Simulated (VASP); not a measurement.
# LaPb3 (Pm-3m) in VASP: a series of runs

The runs below take LaPb3 through single point, with PBEsol.

Everything below comes from runs of VASP 6.6.1. Logs are shortened: lines on timing, memory, paths and dates and some standing lists are left out, and cuts for length are marked.

## 1. The cell of the first run

Symmetry: Pm-3m, No. 221, cubic system. The conventional cell has a = 4.840 Å, b = 4.840 Å, c = 4.840 Å, α = 90.00°, β = 90.00°, γ = 90.00°. La (site symmetry m-3m) has 12 Pb at 3.42 Å within 4.5 Å. Pb (site symmetry 4/mmm) has 4 La at 3.42 Å and 8 Pb at 3.42 Å within 4.5 Å.

## 2. Single point, PBEsol (volume scaled by 0.96)

The input, INCAR:

```
SYSTEM = LaPb3
ALGO = Normal
EDIFF = 1E-6
ENCUT = 520
GGA = PS
ISIF = 2
ISMEAR = -1
LASPH = .True.
LCHARG = .False.
LREAL = .False.
LWAVE = .False.
NBANDS = 34
NELM = 100
PREC = Accurate
SIGMA = 0.05
```

The input, KPOINTS:

```
k-points
0
Gamma
  7 7 7
  0 0 0
```

The input, POSCAR:

```
LaPb3
1.0
    4.8396945747      0.0000000000      0.0000000000
    0.0000000000      4.8396945747      0.0000000000
    0.0000000000      0.0000000000      4.8396945747
La Pb
1 3
Direct
    0.0000000000      0.0000000000      0.0000000000
    0.0000000000      0.5000000000      0.5000000000
    0.5000000000      0.0000000000      0.5000000000
    0.5000000000      0.5000000000      0.0000000000
```

Potentials or basis: VASP PAW PBE potentials, release 64 (La, Pb_d).

On the command line:

```
cat potpaw_PBE.64/La/POTCAR potpaw_PBE.64/Pb_d/POTCAR > POTCAR
mpirun -np 1 vasp_std > vasp.out
```

OUTCAR:

```text
SYSTEM = LaPb3
   EDIFF = 1E-6
   ENCUT = 520
   GGA = PS
   ISIF = 2
   ISMEAR = -1
   LASPH = .True.
   LREAL = .False.
   NELM = 100
   PREC = Accurate

 ion  position               nearest neighbor table
   1  0.000  0.000  0.000-   2 3.42   3 3.42   4 3.42   2 3.42   3 3.42   2 3.42   4 3.42   2 3.42
                             3 3.42   4 3.42   3 3.42   4 3.42
   2  0.000  0.500  0.500-   1 3.42   3 3.42   4 3.42   1 3.42   4 3.42   1 3.42   3 3.42   1 3.42
                             3 3.42   4 3.42   4 3.42   3 3.42
   3  0.500  0.000  0.500-   1 3.42   2 3.42   4 3.42   1 3.42   4 3.42   2 3.42   4 3.42   4 3.42
                             1 3.42   2 3.42   1 3.42   2 3.42
   4  0.500  0.500  0.000-   1 3.42   2 3.42   3 3.42   2 3.42   3 3.42   1 3.42   3 3.42   3 3.42
                             1 3.42   2 3.42   2 3.42   1 3.42

  LATTYP: Found a simple cubic cell.
 ALAT       =     4.8396945747

  Lattice vectors:

 A1 = (   4.8396945747,   0.0000000000,   0.0000000000)
 A2 = (   0.0000000000,   4.8396945747,   0.0000000000)
 A3 = (   0.0000000000,   0.0000000000,   4.8396945747)

Analysis of symmetry for initial positions (statically):
=====================================================================
 Subroutine PRICEL returns:
 Original cell was already a primitive cell.

 Routine SETGRP: Setting up the symmetry group for a
 simple cubic supercell.

 Subroutine GETGRP returns: Found 48 space group operations
 (whereof 48 operations were pure point group operations)
 out of a pool of 48 trial point group operations.

The static configuration has the point symmetry O_h .

Analysis of symmetry for dynamics (positions and initial velocities):
=====================================================================
 Subroutine PRICEL returns:
 Original cell was already a primitive cell.

 Routine SETGRP: Setting up the symmetry group for a
 simple cubic supercell.

 Subroutine GETGRP returns: Found 48 space group operations
 (whereof 48 operations were pure point group operations)
 out of a pool of 48 trial point group operations.

The dynamic configuration has the point symmetry O_h .

 Subroutine INISYM returns: Found 48 space group operations
 (whereof 48 operations are pure point group operations),
 and found     1 'primitive' translations

----------------------------------------------------------------------------------------
[... 90 lines left out ...]
   ENCUT  =  520.0 eV  38.22 Ry    6.18 a.u.   9.00  9.00  9.00*2*pi/ulx,y,z
   NELM   =    100;   NELMIN=  2; NELMDL= -5     # of ELM steps
   EDIFF  = 0.1E-05   stopping-criterion for ELM
   LREAL  =      F    real-space projection
   EDIFFG = 0.1E-04   stopping-criterion for IOM
   NSW    =      0    number of steps for IOM
   IBRION =     -1    ionic relax: 0-MD 1-quasi-New 2-CG
   NFREE  =      0    steps in history (QN), initial steepest desc. (CG)
   ISIF   =      2    stress and relaxation
   ISYM   =      2    0-nonsym 1-usesym 2-fastsym
   POTIM  = 0.5000    time-step for ionic-motion
   TEBEG  =    0.0;   TEEND  =   0.0 temperature during run
   PSTRESS=    0.0 pullay stress
   NELECT =      53.0000    total number of electrons
   NUPDOWN=      -1.0000    fix difference up-down
   EMIN   =  10.00;   EMAX   =-10.00  energy-range for DOS
   EFERMI =   0.00;   METHOD = LEGACY
   ISMEAR =    -1;   SIGMA  =   0.05  broadening in eV -4-tet -1-fermi 0-gaus
   EFERMI_NEDOS =   21; number of points for ismear=-14 and -15
   IALGO  =     38    algorithm
   IMIX   =      4    mixing-type and parameters
     AMIX     =   0.40;   BMIX     =  1.00
     AMIX_MAG =   1.60;   BMIX_MAG =  1.00
  volume/ion in A,a.u.               =      28.34       191.25
  Fermi-wavevector in a.u.,A,eV,Ry     =   1.270619  2.401123 21.966249  1.614474
  Thomas-Fermi vector in A             =   2.403597
   LORBIT       =      0    0 simple, 1 ext, 2 COOP (PROOUT), +10 PAW based schemes
   GGA     = PS    functional components
   LHFCALC =     F    Hartree Fock is set to
   AEXX    =    0.0000 exact exchange contribution
   IVDW    =     0    specifies the selected vdW correction
   LEPSILON=     F    determine dielectric tensor
   LRPA    =     F    only Hartree local field effects (RPA)
 non-spin polarized calculation
  energy-cutoff  :      520.00
  volume of cell :      113.36
 maximum number of plane-waves:      3076
 NGX is ok and might be reduce to    36
   NGX = 17   NGY = 17   NGZ = 17

 number of electron      53.0000031 magnetization

 Free energy of the ion-electron system (eV)
  ---------------------------------------------------
  ext. energy  EPLUGINS =         0.00000000
  ---------------------------------------------------
  free energy    TOTEN  =       -19.29722932 eV

  energy without entropy =      -19.28563789  energy(sigma->0) =      -19.29143361

 E-fermi :   8.6509     XC(G=0): -10.7213

 val. band max:        8.6038564848   @ k =   0.2857   0.2857   0.1429
 cond. band min:       8.7440949302   @ k =   0.1429   0.1429   0.0000
 fundamental gap:      0.1402384454
 Fermi energy:         8.6509043485

 k-point     1 :       0.0000    0.0000    0.0000
  band No.  band energies     occupation
      1     -24.2496      2.00000
      2      -8.4008      2.00000
      3      -8.4008      2.00000
      4      -8.4008      2.00000
      5      -8.3825      2.00000
      6      -8.2253      2.00000
[... 729 lines left out ...]
     33      10.6599      0.00000
     34      11.4360      0.00000

------------------------ aborting loop because EDIFF is reached ----------------------------------------

  FORCE on cell =-STRESS in cart. coord.  units (eV):
  Direction    XX          YY          ZZ          XY          YZ          ZX
  --------------------------------------------------------------------------------------
  -------------------------------------------------------------------------------------
  Total        1.0030944      1.0030944      1.0030944      0.0000000      0.0000000     -0.0000000
  in kB       14.1774637     14.1774637     14.1774637      0.0000000      0.0000000     -0.0000000
  external PRESSURE =      14.1774637 kB  Pullay stress =       0.0000000 kB

 VOLUME and BASIS-vectors are now :
 -----------------------------------------------------------------------------
  energy-cutoff  :      520.00
  volume of cell :      113.36
      direct lattice vectors                 reciprocal lattice vectors
     4.839694575  0.000000000  0.000000000     0.206624609  0.000000000  0.000000000
     0.000000000  4.839694575  0.000000000     0.000000000  0.206624609  0.000000000
     0.000000000  0.000000000  4.839694575     0.000000000  0.000000000  0.206624609

 POSITION                                       TOTAL-FORCE (eV/Angst)
 -----------------------------------------------------------------------------------
      0.00000      0.00000      0.00000         0.000000      0.000000      0.000000
      0.00000      2.41985      2.41985         0.000000      0.000000      0.000000
      2.41985      0.00000      2.41985         0.000000      0.000000      0.000000
      2.41985      2.41985      0.00000         0.000000      0.000000      0.000000
 -----------------------------------------------------------------------------------
    total drift:                                0.000000      0.000000      0.000000

  FREE ENERGIE OF THE ION-ELECTRON SYSTEM (eV)
  ---------------------------------------------------
  free  energy   TOTEN  =       -19.2972293243 eV

  energy  without entropy=      -19.2856378921  energy(sigma->0) =      -19.29143361
```

OSZICAR:

```text
N       E                     dE             d eps       ncg     rms          rms(c)
DAV:   1     0.637521016447E+03    0.63752E+03   -0.22999E+04  1360   0.221E+03
DAV:   2     0.849773529483E+02   -0.55254E+03   -0.53325E+03  1360   0.450E+02
DAV:   3    -0.124773121178E+02   -0.97455E+02   -0.95122E+02  1610   0.232E+02
[... 10 lines left out ...]
DAV:  14    -0.192971946532E+02   -0.87471E-04   -0.20232E-04  1800   0.732E-02    0.281E-02
DAV:  15    -0.192971974710E+02   -0.28178E-05   -0.73325E-05  2320   0.670E-02    0.235E-02
DAV:  16    -0.192972176654E+02   -0.20194E-04   -0.42365E-05  1960   0.299E-02    0.157E-02
DAV:  17    -0.192972281718E+02   -0.10506E-04   -0.30382E-05  2144   0.218E-02    0.118E-02
DAV:  18    -0.192972295454E+02   -0.13736E-05   -0.17682E-06  1488   0.112E-02    0.103E-02
DAV:  19    -0.192972293243E+02    0.22112E-06   -0.25609E-07  1064   0.585E-03
   1 F= -.19297229E+02 E0= -.19291434E+02  d E =-.115914E-01
```

It took 91 s on 1 thread of Intel Xeon 6975P-C, shared host; peak memory 0.25 GiB.

What came out:

```
Free energy : -19.2972 eV
Pressure    : 1.4 GPa
```

Caveat: the PAW data sets were made with another functional, which shifts forces and pressure a little; spin-orbit coupling is left out, which moves the levels of the heavy elements.

## 3. Single point, PBEsol (volume scaled by 0.99)

The input, INCAR:

```
ALGO = Normal
EDIFF = 1E-7
ENCUT = 520
GGA = PS
ISIF = 2
ISMEAR = -1
LASPH = True
LCHARG = True
LELF = True
LREAL = False
LVHAR = True
LWAVE = False
NBANDS = 34
NELM = 60
PREC = Accurate
SIGMA = 0.05
```

The input, KPOINTS:

```
k-points
0
Gamma
  7 7 7
```

The input, POSCAR:

```
LaPb3
1.0
    4.8895918507      0.0000000000      0.0000000000
    0.0000000000      4.8895918507      0.0000000000
    0.0000000000      0.0000000000      4.8895918507
La Pb
1 3
Direct
    0.0000000000      0.0000000000      0.0000000000
    0.0000000000      0.5000000000      0.5000000000
    0.5000000000      0.0000000000      0.5000000000
    0.5000000000      0.5000000000      0.0000000000
```

Potentials or basis: VASP PAW PBE potentials, release 64 (La, Pb_d).

On the command line:

```
cat potpaw_PBE.64/La/POTCAR potpaw_PBE.64/Pb_d/POTCAR > POTCAR
mpirun -np 1 vasp_std > vasp.out
```

Wall time 98 s (1 thread of Intel Xeon 6975P-C, shared host); peak memory 0.26 GiB.

Results (log left out):

```yaml
Free_energy: -19.3099 eV
Pressure: -0.4 GPa
```

Levels at points of the mesh, in eV from the Fermi level:
| k point | band 24 | band 25 | band 26 | band 27 | band 28 | band 29 |
| --- | --- | --- | --- | --- | --- | --- |
| (0.00, 0.00, 0.00) | -2.40 | -2.40 | 0.82 | 0.82 | 0.82 | 1.54 |

Caveat: the PAW data sets were made with another functional, which shifts forces and pressure a little; spin-orbit coupling is left out, which moves the levels of the heavy elements.
